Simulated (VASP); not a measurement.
# GaP (F-43m) in VASP: single point with B3LYP

Aim: the single point of GaP with B3LYP.

Everything below comes from runs of VASP 6.6.1. Logs are shortened: lines on timing, memory, paths and dates and some standing lists are left out, and cuts for length are marked.

**1. The cell of the first run**

It takes space group F-43m (No. 216, cubic). Conventional cell: a = 5.452 Å, b = 5.452 Å, c = 5.452 Å, α = 90.00°, β = 90.00°, γ = 90.00°. Ga (site symmetry -43m) has 4 P at 2.36 Å within 3.1 Å. P (site symmetry -43m) has 4 Ga at 2.36 Å within 3.1 Å.

**2. Single point, B3LYP**

File POSCAR:

```
GaP
1.0
   -5.4516250000      5.4516250000     -5.4516250000
    5.4516250000      5.4516250000      5.4516250000
    5.4516250000     -5.4516250000     -5.4516250000
Ga P
16 16
Direct
    0.0000000000      0.0000000000      0.0000000000
    0.0000000000      0.2500000000      0.7500000000
    0.0000000000      0.5000000000      0.5000000000
    0.0000000000      0.7500000000      0.2500000000
    0.2500000000      0.0000000000      0.7500000000
    0.2500000000      0.2500000000      0.5000000000
    0.2500000000      0.5000000000      0.2500000000
    0.2500000000      0.7500000000      0.0000000000
    0.5000000000      0.0000000000      0.5000000000
    0.5000000000      0.2500000000      0.2500000000
    0.5000000000      0.5000000000      0.0000000000
    0.5000000000      0.7500000000      0.7500000000
    0.7500000000      0.0000000000      0.2500000000
    0.7500000000      0.2500000000      0.0000000000
    0.7500000000      0.5000000000      0.7500000000
    0.7500000000      0.7500000000      0.5000000000
    0.0000000000      0.0000000000      0.7500000000
    0.0000000000      0.2500000000      0.5000000000
    0.0000000000      0.5000000000      0.2500000000
    0.0000000000      0.7500000000      0.0000000000
    0.2500000000      0.0000000000      0.5000000000
    0.2500000000      0.2500000000      0.2500000000
    0.2500000000      0.5000000000      0.0000000000
    0.2500000000      0.7500000000      0.7500000000
    0.5000000000      0.0000000000      0.2500000000
    0.5000000000      0.2500000000      0.0000000000
    0.5000000000      0.5000000000      0.7500000000
    0.5000000000      0.7500000000      0.5000000000
    0.7500000000      0.0000000000      0.0000000000
    0.7500000000      0.2500000000      0.7500000000
    0.7500000000      0.5000000000      0.5000000000
    0.7500000000      0.7500000000      0.2500000000
```

File INCAR.step1:

```
SYSTEM = GaP
ALGO = Normal
EDIFF = 1E-5
ENCUT = 400
GGA = PE
GGA_COMPAT = .False.
ISIF = 2
ISMEAR = -1
LASPH = .True.
LCHARG = .False.
LREAL = Auto
LWAVE = .True.
NBANDS = 166
NELM = 120
PREC = Accurate
SIGMA = 0.01
```

File INCAR.step2:

```
SYSTEM = GaP
AEXX = 0.2
AGGAC = 0.81
AGGAX = 0.72
ALDAC = 0.19
ALGO = Normal
EDIFF = 1E-6
ENCUT = 400
GGA = B3
GGA_COMPAT = .False.
ISIF = 2
ISMEAR = -1
ISTART = 1
LASPH = .True.
LCHARG = .False.
LHFCALC = .True.
LREAL = Auto
LWAVE = .False.
NBANDS = 166
NELM = 120
PREC = Accurate
PRECFOCK = Fast
SIGMA = 0.01
```

File KPOINTS:

```
Automatic mesh
0
Gamma
  1 1 1
  0.25 0.25 0.25
```

Potentials or basis: VASP PAW PBE potentials, release 64 (Ga_d, P).

Run with:

```sh
$ cat potpaw_PBE.64/Ga_d/POTCAR potpaw_PBE.64/P/POTCAR > POTCAR
$ cp INCAR.step1 INCAR
$ mpirun -np 1 vasp_std > vasp.out
$ cp INCAR.step2 INCAR
$ mpirun -np 1 vasp_std > vasp.out
```

OUTCAR:

```text
SYSTEM = GaP
   AEXX = 0.2
   EDIFF = 1E-6
   ENCUT = 400
   GGA = B3
   ISIF = 2
   ISMEAR = -1
   ISTART = 1
   LASPH = .True.
   LHFCALC = .True.
   LREAL = Auto
   NELM = 120
   PREC = Accurate
   PRECFOCK = Fast

 ion  position               nearest neighbor table
   1  0.000  0.000  0.000-  17 2.36  20 2.36  22 2.36  29 2.36
   2  0.000  0.250  0.750-  17 2.36  18 2.36  23 2.36  30 2.36
   3  0.000  0.500  0.500-  18 2.36  19 2.36  24 2.36  31 2.36
   4  0.000  0.750  0.250-  19 2.36  20 2.36  21 2.36  32 2.36
   5  0.250  0.000  0.750-  17 2.36  21 2.36  24 2.36  26 2.36
   6  0.250  0.250  0.500-  18 2.36  21 2.36  22 2.36  27 2.36
[... 24 lines left out ...]
  31  0.750  0.500  0.500-   3 2.36  10 2.36  15 2.36  16 2.36
  32  0.750  0.750  0.250-   4 2.36  11 2.36  13 2.36  16 2.36

  LATTYP: Found a body centered cubic cell.
 ALAT       =    10.9032500000

  Lattice vectors:

 A1 = (  -5.4516250000,   5.4516250000,  -5.4516250000)
 A2 = (   5.4516250000,   5.4516250000,   5.4516250000)
 A3 = (   5.4516250000,  -5.4516250000,  -5.4516250000)

Analysis of symmetry for initial positions (statically):
=====================================================================
 Subroutine PRICEL returns following result:

  LATTYP: Found a face centered cubic cell.
 ALAT       =     5.4516250000

  Lattice vectors:

 A1 = (   2.7258125000,   0.0000000000,   2.7258125000)
 A2 = (   0.0000000000,  -2.7258125000,   2.7258125000)
 A3 = (   2.7258125000,  -2.7258125000,   0.0000000000)

  16 primitive cells build up your supercell.

 Routine SETGRP: Setting up the symmetry group for a
 body centered cubic supercell.

 Subroutine GETGRP returns: Found 24 space group operations
 (whereof 24 operations were pure point group operations)
 out of a pool of 48 trial point group operations.

The static configuration has the point symmetry T_d .

Analysis of symmetry for dynamics (positions and initial velocities):
=====================================================================
 Subroutine PRICEL returns following result:

  LATTYP: Found a face centered cubic cell.
 ALAT       =     5.4516250000

  Lattice vectors:

 A1 = (   2.7258125000,   0.0000000000,   2.7258125000)
 A2 = (   0.0000000000,  -2.7258125000,   2.7258125000)
 A3 = (   2.7258125000,  -2.7258125000,   0.0000000000)

  16 primitive cells build up your supercell.

 Routine SETGRP: Setting up the symmetry group for a
 body centered cubic supercell.

 Subroutine GETGRP returns: Found 24 space group operations
 (whereof 24 operations were pure point group operations)
 out of a pool of 48 trial point group operations.

The dynamic configuration has the point symmetry T_d .

 Subroutine INISYM returns: Found 24 space group operations
 (whereof 24 operations are pure point group operations),
 and found    16 'primitive' translations

----------------------------------------------------------------------------------------

                                     Primitive cell

  volume of cell :      40.5059

  direct lattice vectors                    reciprocal lattice vectors
     2.725812500  0.000000000  2.725812500     0.183431546  0.183431546  0.183431546
     0.000000000 -2.725812500  2.725812500    -0.183431546 -0.183431546  0.183431546
     2.725812500 -2.725812500  0.000000000     0.183431546 -0.183431546 -0.183431546

  length of vectors
     3.854881006  3.854881006  3.854881006     0.317712757  0.317712757  0.317712757

  position of ions in fractional coordinates (direct lattice)
     0.000000000  0.000000000  0.000000000
     0.250000000  0.250000000  0.250000000

  ion indices of the primitive-cell ions
   primitive index   ion index
                 1           1
                 2          17

----------------------------------------------------------------------------------------

 KPOINTS: Automatic mesh

Automatic generation of k-mesh.
 Grid dimensions read from file:
 generate k-points for:    1    1    1

 Generating k-lattice:

  Cartesian coordinates                     Fractional coordinates (reciprocal lattice)
     0.000000000  0.091715773 -0.091715773     1.000000000  0.000000000  0.000000000
     0.091715773  0.091715773  0.000000000     0.000000000  1.000000000  0.000000000
     0.091715773  0.000000000 -0.091715773     0.000000000  0.000000000  1.000000000

  Length of vectors
     0.129705690  0.129705690  0.129705690

  Shift w.r.t. Gamma in fractional coordinates (k-lattice)
     0.250000000  0.250000000  0.250000000

 Subroutine IBZKPT returns following result:
 ===========================================

 Found      1 irreducible k-points:

 Following reciprocal coordinates:
            Coordinates               Weight
  0.250000  0.250000  0.250000      2.000000
   k-points           NKPTS =      1   k-points in BZ     NKDIM =      2   number of bands    NBANDS=    166
   number of dos      NEDOS =    301   number of ions     NIONS =     32
   total plane-waves  NPLWV = 262144
   dimension x,y,z NGX =    64 NGY =   64 NGZ =   64
   dimension x,y,z NGXF=   128 NGYF=  128 NGZF=  128
   ions per type =              16  16
   NGX,Y,Z   is equivalent  to a cutoff of  11.27, 11.27, 11.27 a.u.
   NGXF,Y,Z  is equivalent  to a cutoff of  22.54, 22.54, 22.54 a.u.
 SYSTEM =  GaP
   PREC   = accura    normal or accurate (medium, high low for compatibility)
   ISTART =      1    job   : 0-new  1-cont  2-samecut
   ICHARG =      0    charge: 1-file 2-atom 10-const
   ISPIN  =      1    spin polarized calculation?
   LNONCOLLINEAR =      F non collinear calculations
   LSORBIT =      F    spin-orbit coupling
   LASPH  =      T    aspherical Exc in radial PAW
   ENCUT  =  400.0 eV  29.40 Ry    5.42 a.u.  15.40 15.40 15.40*2*pi/ulx,y,z
   NELM   =    120;   NELMIN=  2; NELMDL=  0     # of ELM steps
   EDIFF  = 0.1E-05   stopping-criterion for ELM
   LREAL  =      T    real-space projection
   EDIFFG = 0.1E-04   stopping-criterion for IOM
   NSW    =      0    number of steps for IOM
   IBRION =     -1    ionic relax: 0-MD 1-quasi-New 2-CG
   NFREE  =      0    steps in history (QN), initial steepest desc. (CG)
   ISIF   =      2    stress and relaxation
   ISYM   =      3    0-nonsym 1-usesym 2-fastsym
   POTIM  = 0.5000    time-step for ionic-motion
   TEBEG  =    0.0;   TEEND  =   0.0 temperature during run
   PSTRESS=    0.0 pullay stress
   NELECT =     288.0000    total number of electrons
   NUPDOWN=      -1.0000    fix difference up-down
   EMIN   =  10.00;   EMAX   =-10.00  energy-range for DOS
   EFERMI =   0.00;   METHOD = LEGACY
   ISMEAR =    -1;   SIGMA  =   0.01  broadening in eV -4-tet -1-fermi 0-gaus
   EFERMI_NEDOS =   21; number of points for ismear=-14 and -15
   IALGO  =     38    algorithm
   IMIX   =      1    mixing-type and parameters
     AMIX     =   0.40;   BMIX     =  1.00
     AMIX_MAG =   1.60;   BMIX_MAG =  1.00
  volume/ion in A,a.u.               =      20.25       136.67
  Fermi-wavevector in a.u.,A,eV,Ry     =   1.249280  2.360796 21.234610  1.560700
  Thomas-Fermi vector in A             =   2.383328
   LORBIT       =      0    0 simple, 1 ext, 2 COOP (PROOUT), +10 PAW based schemes
   GGA     = B3    functional components
   LHFCALC =     T    Hartree Fock is set to
   PRECFOCK=fast      Normal, Fast or Accurate (Low or Medium for compatibility)
   ENCUT4O =  -1.0   cutoff for four orbital integrals eV
   NKREDX  =     1    reduce k-point grid by
   NKREDY  =     1    reduce k-point grid by
   NKREDZ  =     1    reduce k-point grid by
   AEXX    =    0.2000 exact exchange contribution
   HFSCREEN=    0.0000 screening length (either q_TF or 0.3 A-1)
   HFSCREENC=   0.0000 screening length for correlation (either q_TF or 0.3 A-1)
   ENCUTFOCK=  -1.0 apply spherical cutoff to Coloumb kernel
   IVDW    =     0    specifies the selected vdW correction
   LEPSILON=     F    determine dielectric tensor
   LRPA    =     F    only Hartree local field effects (RPA)
 non-spin polarized calculation
  energy-cutoff  :      400.00
  volume of cell :      648.09
 maximum number of plane-waves:     11800
 NGX is ok and might be reduce to    64
  NGX = 32; NGY = 32; NGZ = 32

 number of electron     288.0000374 magnetization

 Free energy of the ion-electron system (eV)
  ---------------------------------------------------
  ext. energy  EPLUGINS =         0.00000000
  ---------------------------------------------------
  free energy    TOTEN  =      -159.15352957 eV

  energy without entropy =     -159.15352957  energy(sigma->0) =     -159.15352957

 E-fermi :   3.8184     XC(G=0):  -7.8069

 val. band max:        3.5070573460   @ k =   0.2500   0.2500   0.2500
 cond. band min:       7.6919154794   @ k =   0.2500   0.2500   0.2500
 fundamental gap:      4.1848581334
 Fermi energy:         3.8183900987

 k-point     1 :       0.2500    0.2500    0.2500
  band No.  band energies     occupation
      1     -12.5294      2.00000
      2     -12.5294      2.00000
      3     -12.5294      2.00000
      4     -12.5293      2.00000
      5     -12.5293      2.00000
      6     -12.5293      2.00000
[... 148 lines left out ...]
    155       8.0137      0.00000
    156       8.0137      0.00000
 [bands above 156 left out]

------------------------ aborting loop because EDIFF is reached ----------------------------------------

  FORCE on cell =-STRESS in cart. coord.  units (eV):
  Direction    XX          YY          ZZ          XY          YZ          ZX
  --------------------------------------------------------------------------------------
  -------------------------------------------------------------------------------------
  Total       15.3830641     15.3830641     15.3830641      0.0000000     -0.0000000      0.0000000
  in kB       38.0290535     38.0290535     38.0290535      0.0000000     -0.0000000      0.0000000
  external PRESSURE =      38.0290535 kB  Pullay stress =       0.0000000 kB

 VOLUME and BASIS-vectors are now :
 -----------------------------------------------------------------------------
  energy-cutoff  :      400.00
  volume of cell :      648.09
      direct lattice vectors                 reciprocal lattice vectors
    -5.451625000  5.451625000 -5.451625000     0.000000000  0.091715773 -0.091715773
     5.451625000  5.451625000  5.451625000     0.091715773  0.091715773  0.000000000
     5.451625000 -5.451625000 -5.451625000     0.091715773  0.000000000 -0.091715773

 POSITION                                       TOTAL-FORCE (eV/Angst)
 -----------------------------------------------------------------------------------
      0.00000      0.00000      0.00000        -0.000000     -0.000000     -0.000000
      5.45162     -2.72581     -2.72581        -0.000000     -0.000000     -0.000000
      5.45162      0.00000      0.00000        -0.000000     -0.000000     -0.000000
      5.45162      2.72581      2.72581         0.000000     -0.000000     -0.000000
      2.72581     -2.72581     -5.45162        -0.000000      0.000000     -0.000000
      2.72581      0.00000     -2.72581         0.000000      0.000000      0.000000
[... 24 lines left out ...]
      1.36291      4.08872     -4.08872         0.000000      0.000000      0.000000
      1.36291      6.81453     -1.36291         0.000000      0.000000      0.000000
 -----------------------------------------------------------------------------------
    total drift:                               -0.000170     -0.000195      0.000318

  FREE ENERGIE OF THE ION-ELECTRON SYSTEM (eV)
  ---------------------------------------------------
  free  energy   TOTEN  =      -159.1535295673 eV

  energy  without entropy=     -159.1535295673  energy(sigma->0) =     -159.15352957
```

It took 57 min on 1 thread of Intel Xeon 8259CL, shared host; peak memory 0.68 GiB.

Results:

```yaml
Free_energy: -159.1535 eV
Pressure: 3.8 GPa
Band_gap_on_the_k_mesh: 4.18 eV
```

Caveat: the k points lie up to 0.81 Å⁻¹ apart; the PAW data sets were made with another functional, which shifts forces and pressure a little; a shifted mesh leaves out Γ, where band edges can lie.
